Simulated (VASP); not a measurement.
# Tc: formation energy of a vacancy on the Tc site

Wanted: what a vacancy on the Tc site costs in Tc and how the lattice relaxes round it. The start is a computed cell from the Materials Project.

Calculated with VASP 6.6.1; r2SCAN; plane waves and PAW (Tc).

### Step 1. The host crystal

Symmetry: P6_3/mmc, No. 194, hexagonal system. Conventional cell: a = 2.739 Å, b = 2.739 Å, c = 8.770 Å, α = 90.00°, β = 90.00°, γ = 120.00°. Nearest to Tc lie 12 Tc at 2.70 to 2.74 Å. Nearest to Tc lie 12 Tc at 2.70 to 2.74 Å.

### Step 2. The host at zero pressure

The later steps need the crystal at this functional's own lattice; a raised cutoff keeps the stress reliable while the cell changes.

INCAR reads:

```
SYSTEM = Tc
PREC = Accurate
ENCUT = 350
EDIFF = 1E-06
NELM = 120
ISMEAR = 1
SIGMA = 0.15
LREAL = .FALSE.
ALGO = Normal
METAGGA = R2SCAN
LASPH = .TRUE.
NBANDS = 20
LORBIT = 11
LWAVE = .FALSE.
LCHARG = .FALSE.
KPAR = 4
IBRION = 2
NSW = 40
ISIF = 3
EDIFFG = -0.02
POTIM = 0.4
```

POSCAR reads:

```
Tc
1.0
    2.7393552909      0.0000000000      0.0000000000
   -1.3696776454      2.3723512719      0.0000000000
    0.0000000000      0.0000000000      8.7696844400
Tc
4
Direct
    0.6666666667      0.3333333333      0.7500000000
    0.0000000000      0.0000000000      0.5000000000
    0.3333333333      0.6666666667      0.2500000000
    0.0000000000      0.0000000000      0.0000000000
```

KPOINTS reads:

```
Automatic mesh
0
Gamma
10 10 3
0 0 0
```

Potentials, in the order of the species: Tc (PBE family, release 64).

The run is started by

```bash
$ mpirun -np 4 vasp_std
```

The program printed:

```text
[banner, memory and clock lines left out]
running    4 mpi-ranks, on    1 nodes
 distrk:  each k-point on    1 cores,    4 groups
 distr:  one band on    1 cores,    1 groups

 POSCAR found type information on POSCAR Tc
 POSCAR found :  1 types and       4 ions
|                                                                             |
|               ----> ADVICE to this user running VASP <----                  |
|                                                                             |
|     You enforced a specific xc type in the INCAR file but a different       |
|     [... a line on the potential file left out ...]
|     I HOPE YOU KNOW WHAT YOU ARE DOING!                                     |
|                                                                             |

 LDA part: xc-table for (None), standard interpolation
 POSCAR, INCAR and KPOINTS ok, starting setup
 FFT: planning ... GRIDC
 FFT: planning ... GRID_SOFT
 FFT: planning ... GRID
 WAVECAR not read
 entering main loop
       N       E                     dE             d eps       ncg     rms          rms(c)
DAV:   1     0.217245462165E+02    0.21725E+02   -0.10438E+04  1144   0.937E+02
DAV:   2    -0.101599299795E+03   -0.12332E+03   -0.11549E+03  1240   0.216E+02
DAV:   3    -0.108309094418E+03   -0.67098E+01   -0.62452E+01  1660   0.411E+01
DAV:   4    -0.108464624362E+03   -0.15553E+00   -0.15088E+00  1376   0.597E+00
DAV:   5    -0.108467557923E+03   -0.29336E-02   -0.29305E-02  1408   0.896E-01    0.311E+01
DAV:   6    -0.104249803375E+03    0.42178E+01   -0.35412E+00  1200   0.129E+01    0.111E+01
DAV:   7    -0.103930370932E+03    0.31943E+00   -0.10259E+00  1328   0.709E+00    0.119E+00
DAV:   8    -0.103917421258E+03    0.12950E-01   -0.10689E-01  1480   0.193E+00    0.738E-01
DAV:   9    -0.103897162455E+03    0.20259E-01   -0.33887E-02  1436   0.120E+00    0.597E-01
DAV:  10    -0.103897499526E+03   -0.33707E-03   -0.44069E-03  1204   0.449E-01    0.936E-02
DAV:  11    -0.103897507407E+03   -0.78806E-05   -0.43695E-04  1588   0.135E-01    0.324E-02
DAV:  12    -0.103897470381E+03    0.37026E-04   -0.54769E-05  1480   0.496E-02    0.366E-03
DAV:  13    -0.103897471186E+03   -0.80535E-06   -0.15288E-06   764   0.835E-03
   1 F= -.10389747E+03 E0= -.10389688E+03  d E =-.103897E+03
 curvature:   0.00 expect dE= 0.000E+00 dE for cont linesearch  0.000E+00
 trial: gam= 0.00000 g(F)=  0.541E-47 g(S)=  0.173E-01 ort = 0.000E+00 (trialstep = 0.100E+01)
 search vector abs. value=  0.173E-01
 bond charge predicted
       N       E                     dE             d eps       ncg     rms          rms(c)
DAV:   1    -0.103918651626E+03   -0.21181E-01   -0.15714E+00  1120   0.986E+00    0.243E+00
DAV:   2    -0.103894570383E+03    0.24081E-01   -0.50810E-02  1192   0.156E+00    0.717E-01
DAV:   3    -0.103890182007E+03    0.43884E-02   -0.14839E-02  1308   0.749E-01    0.120E-01
DAV:   4    -0.103890309172E+03   -0.12716E-03   -0.17377E-03  1476   0.242E-01    0.120E-01
DAV:   5    -0.103890154458E+03    0.15471E-03   -0.11280E-03  1468   0.192E-01    0.255E-02
DAV:   6    -0.103890181040E+03   -0.26583E-04   -0.78188E-05  1436   0.520E-02    0.941E-03
DAV:   7    -0.103890179198E+03    0.18421E-05   -0.10897E-05  1372   0.195E-02    0.490E-03
DAV:   8    -0.103890176710E+03    0.24886E-05   -0.12831E-06   644   0.702E-03    0.115E-03
DAV:   9    -0.103890176507E+03    0.20268E-06   -0.23926E-07   576   0.305E-03
   2 F= -.10389018E+03 E0= -.10388997E+03  d E =0.729468E-02
[...]
3 F= -.10390063E+03 E0= -.10390016E+03  d E =-.315842E-02
 curvature:  -0.17 expect dE=-0.357E-03 dE for cont linesearch -0.351E-06
 trial: gam= 0.13080 g(F)=  0.359E-47 g(S)=  0.207E-02 ort =-0.188E-03 (trialstep = 0.872E+00)
 search vector abs. value=  0.232E-02
 bond charge predicted
       N       E                     dE             d eps       ncg     rms          rms(c)
DAV:   1    -0.103902870796E+03   -0.22413E-02   -0.13491E-01  1120   0.247E+00    0.238E-01
DAV:   2    -0.103901590136E+03    0.12807E-02   -0.15969E-03  1520   0.252E-01    0.107E-01
DAV:   3    -0.103901442153E+03    0.14798E-03   -0.76949E-04  1500   0.167E-01    0.612E-02
DAV:   4    -0.103901392360E+03    0.49793E-04   -0.26367E-04  1460   0.964E-02    0.193E-02
DAV:   5    -0.103901393207E+03   -0.84695E-06   -0.17260E-05  1340   0.271E-02    0.598E-03
DAV:   6    -0.103901392948E+03    0.25898E-06   -0.23970E-06   856   0.101E-02
   4 F= -.10390139E+03 E0= -.10390120E+03  d E =-.763343E-03
 trial-energy change:   -0.000763  1 .order   -0.000759   -0.001785    0.000267
 step:   0.7596(harm=  0.7583)  dis= 0.00000  next Energy=  -103.901410 (dE=-0.780E-03)
 reached required accuracy - stopping structural energy minimisation
```

Wall time 90 s (4 MPI ranks of Intel Xeon Platinum 8259CL at 2.50GHz (Skylake/Cascade Lake), shared host); peak memory 0.6 GiB.

The logs omit lines about the potential files and the build; timing stands in the text.

OUTCAR, selected parts (step 2):

```text
ion  position               nearest neighbor table
   1  0.667  0.333  0.750-   2 2.70   4 2.70   2 2.70   4 2.70   2 2.70   4 2.70
   2  0.000  0.000  0.500-   1 2.70   3 2.70   3 2.70   1 2.70   1 2.70   3 2.70
   3  0.333  0.667  0.250-   2 2.70   4 2.70   2 2.70   4 2.70   2 2.70   4 2.70
   4  0.000  0.000  0.000-   1 2.70   3 2.70   3 2.70   1 2.70   1 2.70   3 2.70

  LATTYP: Found a hexagonal cell.
 ALAT       =     2.7393552909
 C/A-ratio  =     3.2013680259

 Subroutine GETGRP returns: Found 24 space group operations
 (whereof 12 operations were pure point group operations)

The static configuration has the point symmetry D_3d.
 The point group associated with its full space group is D_6h.

 Found     28 irreducible k-points:

   k-points           NKPTS =     28   k-points in BZ     NKDIM =     28   number of bands    NBANDS=     20

   dimension x,y,z NGX =    18 NGY =   18 NGZ =   54
   dimension x,y,z NGXF=    36 NGYF=   36 NGZF=  108

   ENCUT  =  350.0 eV  25.72 Ry    5.07 a.u.   4.18  4.18 13.38*2*pi/ulx,y,z

   NELECT =      28.0000    total number of electrons

 k-points in reciprocal lattice and weights: Automatic mesh
   0.00000000  0.00000000  0.00000000       0.003
   0.10000000 -0.00000000  0.00000000       0.020
   0.20000000 -0.00000000  0.00000000       0.020
   0.30000000 -0.00000000  0.00000000       0.020
   0.40000000 -0.00000000  0.00000000       0.020
   0.50000000  0.00000000  0.00000000       0.010
   0.10000000  0.10000000  0.00000000       0.020
   0.20000000  0.10000000  0.00000000       0.040
   0.30000000  0.10000000  0.00000000       0.040
[...]
0.40000000  0.20000000  0.33333333       0.040
   0.30000000  0.30000000  0.33333333       0.040

 average (electrostatic) potential at core
       1 -69.2638       2 -69.1938       3 -69.2638       4 -69.1938

 E-fermi :  13.3308

 k-point     1 :       0.0000    0.0000    0.0000
  band No.  band energies     occupation
    ...
     11      11.6334      2.00000
     12      12.0142      2.00000
     13      12.0143      2.00000
     14      12.1283      2.00000
     15      12.1283      2.00000
     16      13.6981     -0.00291
     17      13.6981     -0.00291
     18      14.4304     -0.00000
     19      14.4304     -0.00000
     20      14.8709     -0.00000

 k-point     2 :       0.1000   -0.0000    0.0000
  band No.  band energies     occupation
    ...
     13      12.3262      2.00000
     14      12.3438      2.00000
     15      12.4282      2.00000
     16      12.9755      2.00408
     17      13.3398      0.89941
     18      13.7632     -0.00035
     19      14.6034     -0.00000
     20      14.9946     -0.00000

 k-point     3 :       0.2000   -0.0000    0.0000
  band No.  band energies     occupation
    ...
     14      12.9700      2.00349
     15      12.9926      2.00645
     16      13.0099      2.00993
     17      13.2451      1.81351
     18      13.3117      1.21391
     19      14.7815     -0.00000
     20      15.1941     -0.00000

  Total        0.0358437      0.0358437     -0.0467998      0.0000000     -0.0000000      0.0000000
  in kB        1.0138330      1.0138330     -1.3237241      0.0000000     -0.0000000      0.0000000
  external PRESSURE =       0.2346473 kB  Pullay stress =       0.0000000 kB

  energy-cutoff  :      350.00
  volume of cell :       56.64
      direct lattice vectors                 reciprocal lattice vectors
     2.726861632 -0.000000000  0.000000000     0.366721944  0.211727013  0.000000000
    -1.363430816  2.361531446 -0.000000000     0.000000000  0.423454027  0.000000000
    -0.000000000 -0.000000000  8.796297478     0.000000000  0.000000000  0.113684195

 POSITION                                       TOTAL-FORCE (eV/Angst)
 -----------------------------------------------------------------------------------
      1.36343      0.78718      6.59722        -0.000000      0.000000     -0.000000
     -0.00000     -0.00000      4.39815         0.000000      0.000000      0.000000
     -0.00000      1.57435      2.19907         0.000000     -0.000000      0.000000
      0.00000      0.00000      0.00000         0.000000      0.000000      0.000000
 -----------------------------------------------------------------------------------
    total drift:                                0.000000     -0.000000      0.000000

  FREE ENERGIE OF THE ION-ELECTRON SYSTEM (eV)
  ---------------------------------------------------
  free  energy   TOTEN  =      -103.9013929482 eV

  energy  without entropy=     -103.9008206181  energy(sigma->0) =     -103.90120217

 reached required accuracy - stopping structural energy minimisation

 total charge
# of ion       s       p       d       tot
------------------------------------------
    1        0.578   0.733   5.415   6.725
    2        0.578   0.738   5.443   6.759
    3        0.578   0.733   5.415   6.725
    4        0.578   0.738   5.443   6.759
--------------------------------------------------
tot          2.312   2.942  21.715  26.969

[... 3 further parts left out ...]
```

CONTCAR:

```
Tc
   1.00000000000000
     2.7268616318768579   -0.0000000000002629    0.0000000000000000
    -1.3634308158888848    2.3615314458000163   -0.0000000000000000
    -0.0000000000000000   -0.0000000000000000    8.7962974775037299
  Tc
     4
Direct
     0.6666666667000030    0.3333333332999970    0.7500000000000000
     0.0000000000000000    0.0000000000000000    0.5000000000000000
     0.3333333332999970    0.6666666667000030    0.2500000000000000
     0.0000000000000000    0.0000000000000000    0.0000000000000000
```

The k-mesh is coarse for a metal. The PAW data sets were made with PBE, which is usual practice but a small mismatch for other functionals. The data set Tc keeps the semicore shell frozen, which is cheaper and a little less accurate. The run keeps the 24 symmetry operations of its start, so it cannot find a distortion of lower symmetry.

Relaxation path:

```
step  energy less that of the first step (eV)  largest force (eV/Å)  pressure (GPa)  volume (Å³)
   1                                   0.0000                0.0000           -1.93        56.99
   2                                   0.0073                0.0000            4.72        55.87
   3                                  -0.0032                0.0000            0.37        56.59
   4                                  -0.0039                0.0000            0.02        56.64
```

```
conventional cell, symmetrised  before  after  change
                         a (Å)   2.739  2.727  -0.5 %
                         b (Å)   2.739  2.727  -0.5 %
                         c (Å)   8.770  8.796  +0.3 %
              volume (Å³/atom)   14.25  14.16  -0.6 %
```

Final coordinates:

```xyz
4
Lattice="2.7269 0.0000 0.0000 -1.3634 2.3615 0.0000 0.0000 0.0000 8.7963" Properties=species:S:1:pos:R:3 pbc="T T T"
Tc    1.3634    0.7872    6.5972
Tc    0.0000    0.0000    4.3981
Tc    0.0000    1.5744    2.1991
Tc    0.0000    0.0000    0.0000
```

This step gave:

```yaml
electronic_cycles: 37
electrons: 28
free_energy_toten: -103.9014 eV
energy_at_zero_smearing: -103.9012 eV
fermi_energy: 13.33 eV
labelled_metallic_from_the_levels_on_this_mesh: yes
```

The run ended after 4 ionic steps, 0.004 eV below its first step, once forces and stress met EDIFFG = -0.02.

[end of part 1 of 3]

[Lines on the potential files, build, host, timing and source positions are cut from VASP's logs without a mark.]

[Logs are printed without paths, hosts, clocks, repeated set-up lines and the standing remarks that a program may print on its own settings, such as how far it seeks lower states.]

[Hosts, paths, dates, database ids (printed as entryN), source tags and the programs' standing remarks are cut or masked in the printed files.]

[In band tables of VASP the shares of atoms and orbitals are scaled to a sum of 1 inside the atoms' spheres.]

[Runs that stopped without an error message from VASP are left out.]
